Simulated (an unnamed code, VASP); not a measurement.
# Cross-check of HfO2 between VASP and the unnamed code, part 3 of 3

Wanted: the spread between two codes on one cell, functional and k mesh. The cell is taken from a series of runs on this material, whose earlier steps may have relaxed, scaled, displaced or heated it; both programs get it as it stands.

VASP 6.6.1 and the unnamed code.

So far: The starting structure; the unnamed code: zone-centre phonons, PBEsol; VASP: zone-centre phonons, PBEsol.

## (3) VASP: zone-centre phonons, PBEsol (continued)

Level of this step: PBEsol; plane waves and PAW (O, Hf_pv) (VASP).

Numbers of over 12 decimals in the logs are rounded to 6 here.

Parts of OUTCAR (step 3):

```text
ion  position               nearest neighbor table
   1  0.250  0.250  0.250-   3 2.19   3 2.19   3 2.19   3 2.19
   2  0.750  0.750  0.750-   3 2.19   3 2.19   3 2.19   3 2.19
   3  0.000  0.000  0.000-   2 2.19   2 2.19   2 2.19   1 2.19   2 2.19   1 2.19   1 2.19   1 2.19

  LATTYP: Found a body centered tetragonal cell.
 ALAT       =     3.5614683609
 C/A-ratio  =     1.4305767952

 Subroutine GETGRP returns: Found 16 space group operations
 (whereof 16 operations were pure point group operations)

The static configuration has the point symmetry D_4h.

 Found     59 irreducible k-points:

   k-points           NKPTS =     59   k-points in BZ     NKDIM =     59   number of bands    NBANDS=     17

   dimension x,y,z NGX =    30 NGY =   30 NGZ =   28
   dimension x,y,z NGXF=    60 NGYF=   60 NGZF=   56

   ENCUT  =  600.0 eV  44.10 Ry    6.64 a.u.   7.15  7.15  7.11*2*pi/ulx,y,z

   NELECT =      22.0000    total number of electrons

 k-points in reciprocal lattice and weights: Automatic mesh
   0.00000000  0.00000000  0.00000000       0.002
   0.12500000  0.00000000  0.00000000       0.016
   0.25000000  0.00000000  0.00000000       0.016
   0.37500000 -0.00000000  0.00000000       0.016
   0.50000000  0.00000000  0.00000000       0.008
   0.12500000  0.12500000  0.00000000       0.004
   0.25000000  0.12500000  0.00000000       0.016
   0.37500000  0.12500000  0.00000000       0.016
   0.50000000  0.12500000  0.00000000       0.016
[...]
-0.37500000  0.12500000  0.50000000       0.008
  -0.25000000  0.25000000  0.50000000       0.004

 average (electrostatic) potential at core
       1 -69.5244       2 -69.5244       3 -37.0086

  Total       -0.7948061     -0.7948061     -1.8923947      0.0000000     -0.0000000      0.0000000
  in kB      -39.4097179    -39.4097179    -93.8326214      0.0000000     -0.0000000      0.0000000
  external PRESSURE =     -57.5506857 kB  Pullay stress =       0.0000000 kB

  energy-cutoff  :      600.00
  volume of cell :       32.31
      direct lattice vectors                 reciprocal lattice vectors
     0.000000000  2.518338429  2.547476997    -0.198543609  0.198543609  0.196272626
     2.518338429  0.000000000  2.547476997     0.198543609 -0.198543609  0.196272626
     2.518338429  2.518338429  0.000000000     0.198543609  0.198543609 -0.196272626

 POSITION                                       TOTAL-FORCE (eV/Angst)
 -----------------------------------------------------------------------------------
      1.25917      1.25917      1.27374         0.000000     -0.000000      0.000000
      3.77751      3.77751      3.82122        -0.000000      0.000000     -0.000000
      0.00000      0.00000      0.00000         0.000000     -0.000000     -0.000000
 -----------------------------------------------------------------------------------
    total drift:                                0.000000     -0.000000      0.000000

 MACROSCOPIC STATIC DIELECTRIC TENSOR (including local field effects in DFT)
 ------------------------------------------------------
           5.301556     0.000000     0.000000
           0.000000     5.301556     0.000000
          -0.000000     0.000000     5.383561
 ------------------------------------------------------

 PIEZOELECTRIC TENSOR (including local field effects)  for field in x, y, z        (C/m^2)
          XX          YY          ZZ          XY          YZ          ZX
  --------------------------------------------------------------------------------
  x     0.00000     0.00000     0.00000     0.00000     0.00000     0.00000
  y     0.00000     0.00000     0.00000     0.00000     0.00000     0.00000
  z     0.00000     0.00000     0.00000     0.00000     0.00000     0.00000

 BORN EFFECTIVE CHARGES (including local field effects) (in |e|, cummulative output)
 ---------------------------------------------------------------------------------
 ion    1
    1    -2.74702     0.00000     0.00000
    2     0.00000    -2.74702     0.00000
    3     0.00000     0.00000    -2.78787
 ion    2
    1    -2.74702     0.00000     0.00000
    2     0.00000    -2.74702     0.00000
    3     0.00000     0.00000    -2.78787
 ion    3
    1     5.49405     0.00000     0.00000
    2     0.00000     5.49405     0.00000
    3     0.00000     0.00000     5.57574

 Eigenvectors and eigenvalues of the dynamical matrix
 ----------------------------------------------------

   1 f  =   17.300532 THz   108.702451 2PiTHz  577.083643 cm-1    71.549221 meV
             X         Y         Z           dx          dy          dz
      1.259169  1.259169  1.273738     0.706237   -0.035065    0.000000
      3.777508  3.777508  3.821215    -0.706237    0.035065   -0.000000
      0.000000  0.000000  0.000000     0.000000   -0.000000    0.000000

   2 f  =   17.300532 THz   108.702451 2PiTHz  577.083643 cm-1    71.549221 meV
             X         Y         Z           dx          dy          dz
      1.259169  1.259169  1.273738     0.035065    0.706237    0.000000
      3.777508  3.777508  3.821215    -0.035065   -0.706237   -0.000000
      0.000000  0.000000  0.000000    -0.000000    0.000000    0.000000

   3 f  =   16.706951 THz   104.972867 2PiTHz  557.283888 cm-1    69.094365 meV
             X         Y         Z           dx          dy          dz
      1.259169  1.259169  1.273738    -0.000000    0.000000   -0.707107
      3.777508  3.777508  3.821215     0.000000    0.000000    0.707107
      0.000000  0.000000  0.000000    -0.000000    0.000000   -0.000000

   4 f  =    6.742022 THz    42.361374 2PiTHz  224.889647 cm-1    27.882750 meV
             X         Y         Z           dx          dy          dz
      1.259169  1.259169  1.273738     0.314694   -0.569910   -0.000000
      3.777508  3.777508  3.821215     0.314694   -0.569910   -0.000000
      0.000000  0.000000  0.000000    -0.188669    0.341678    0.000000

   5 f  =    6.742022 THz    42.361374 2PiTHz  224.889647 cm-1    27.882750 meV
             X         Y         Z           dx          dy          dz
      1.259169  1.259169  1.273738     0.569910    0.314694    0.000000
      3.777508  3.777508  3.821215     0.569910    0.314694    0.000000
      0.000000  0.000000  0.000000    -0.341678   -0.188669   -0.000000

   6 f  =    6.653799 THz    41.807053 2PiTHz  221.946849 cm-1    27.517890 meV
             X         Y         Z           dx          dy          dz
      1.259169  1.259169  1.273738     0.000000    0.000000   -0.651062
      3.777508  3.777508  3.821215     0.000000    0.000000   -0.651062
      0.000000  0.000000  0.000000     0.000000   -0.000000    0.390176

   7 f/i=    0.001955 THz     0.012282 2PiTHz    0.065202 cm-1     0.008084 meV
             X         Y         Z           dx          dy          dz
      1.259169  1.259169  1.273738     0.000000   -0.000000    0.275896
      3.777508  3.777508  3.821215     0.000000   -0.000000    0.275896
      0.000000  0.000000  0.000000     0.000000   -0.000000    0.920740

   8 f/i=    0.002943 THz     0.018492 2PiTHz    0.098169 cm-1     0.012171 meV
             X         Y         Z           dx          dy          dz
      1.259169  1.259169  1.273738    -0.247404    0.122317    0.000000
      3.777508  3.777508  3.821215    -0.247404    0.122317    0.000000
      0.000000  0.000000  0.000000    -0.825325    0.408043    0.000000

   9 f/i=    0.002943 THz     0.018492 2PiTHz    0.098169 cm-1     0.012171 meV
             X         Y         Z           dx          dy          dz
      1.259169  1.259169  1.273738    -0.122317   -0.247404   -0.000000
      3.777508  3.777508  3.821215    -0.122317   -0.247404   -0.000000
      0.000000  0.000000  0.000000    -0.408043   -0.825325   -0.000000

 MACROSCOPIC STATIC DIELECTRIC TENSOR IONIC CONTRIBUTION
 ------------------------------------------------------
          33.452423     0.000000     0.000000
           0.000000    33.452423     0.000000
           0.000000     0.000000    35.388806
 ------------------------------------------------------

 ELASTIC MODULI CONTR FROM IONIC RELAXATION (kBar)
 Direction    XX          YY          ZZ          XY          YZ          ZX
 --------------------------------------------------------------------------------
 XX           0.0000      0.0000      0.0000      0.0000      0.0000      0.0000
 YY           0.0000      0.0000      0.0000      0.0000      0.0000      0.0000
 ZZ           0.0000      0.0000      0.0000      0.0000      0.0000      0.0000
 XY           0.0000      0.0000      0.0000   -244.0247      0.0000      0.0000
 YZ           0.0000      0.0000      0.0000      0.0000   -249.7242     -0.0000
 ZX           0.0000      0.0000      0.0000      0.0000     -0.0000   -238.5319
 --------------------------------------------------------------------------------

 PIEZOELECTRIC TENSOR IONIC CONTR  for field in x, y, z        (C/m^2)
          XX          YY          ZZ          XY          YZ          ZX
  --------------------------------------------------------------------------------
  x     0.00000     0.00000     0.00000     0.00000     0.00000     0.00000
  y     0.00000     0.00000     0.00000     0.00000     0.00000     0.00000
  z     0.00000     0.00000     0.00000     0.00000     0.00000    -0.00000
```

## (4) Differences

Known differences besides the potentials themselves: fixed occupations in the unnamed code, narrow Gaussian smearing in VASP; the data sets hold 38 valence electrons in the unnamed code (on its PAW soft_1 files) and 22 in VASP; the cutoff is 420 eV in the unnamed code and 600 eV in VASP; the unnamed code makes its cores anew for this functional, VASP keeps those of its PBE data sets. Total energies have different zeros and are not compared.

Both answers:

| quantity | unnamed code | VASP | difference |
| --- | --- | --- | --- |
| ε∞ xx | 5.36 | 5.30 | +1.04 % |
| ε∞ yy | 5.36 | 5.30 | +1.04 % |
| ε∞ zz | 5.44 | 5.38 | +1.04 % |
| Born charge of O1 (mean of the diagonal) (e) | -2.78 | -2.76 | -0.02 |
| Born charge of Hf3 (mean of the diagonal) (e) | 5.56 | 5.52 | +0.04 |
| optical mode 1 (cm⁻¹) | 227.2 | 221.9 | +2.36 % |
| optical mode 2 to 3 (cm⁻¹) | 229.9 | 224.9 | +2.25 % |
| optical mode 4 (cm⁻¹) | 561.2 | 557.3 | +0.70 % |
| optical mode 5 to 6 (cm⁻¹) | 580.6 | 577.1 | +0.61 % |

Modes are paired by rising frequency, not by their patterns, so a pair may set unlike modes beside each other; they are those without the splitting of longitudinal modes.

## (5) Results

```json
{"r.m.s. difference of the optical zone-centre modes, each program's sorted by frequency (zone-centre phonons, PBEsol)": "4.4 cm⁻¹", "difference in optical mode 1 (zone-centre phonons, PBEsol)": "+2.4 %"}
```

The r.m.s. difference of the optical zone-centre modes, each program's sorted by frequency is 4.4 cm⁻¹ (zone-centre phonons, PBEsol). The data sets hold unlike numbers of valence electrons (38 in the unnamed code and 22 in VASP), so part of the differences may come from the potentials. Among the rows given in per cent, the largest difference of the zone-centre phonons, PBEsol pair is in optical mode 1, +2.4 %. How closely two codes agree says nothing of how well the functional describes the real material.

Wall times of the underlying runs (PBEsol, HfO2, 3 atoms, k-mesh 8×8×8), on shared hosts:

| program | run | cutoff | hardware | wall time |
| --- | --- | --- | --- | --- |
| VASP | DFPT phonons and dielectric response | 600 eV | 2 MPI ranks of AMD EPYC 7R43 (Zen 3) | not given |
| unnamed code | DFPT phonons | 420 eV | 4 threads of Arm Neoverse V2 | 36 s |

[Lines on the potential files, build, host, timing and source positions are cut from VASP's logs without a mark.]

[Logs are printed without paths, hosts, clocks, repeated set-up lines and the standing remarks that a program may print on its own settings, such as how far it seeks lower states.]

[Hosts, paths, dates, database ids (printed as entryN), source tags and the programs' standing remarks are cut or masked in the printed files.]

[VASP runs that did not converge can be left out without a line of their own.]
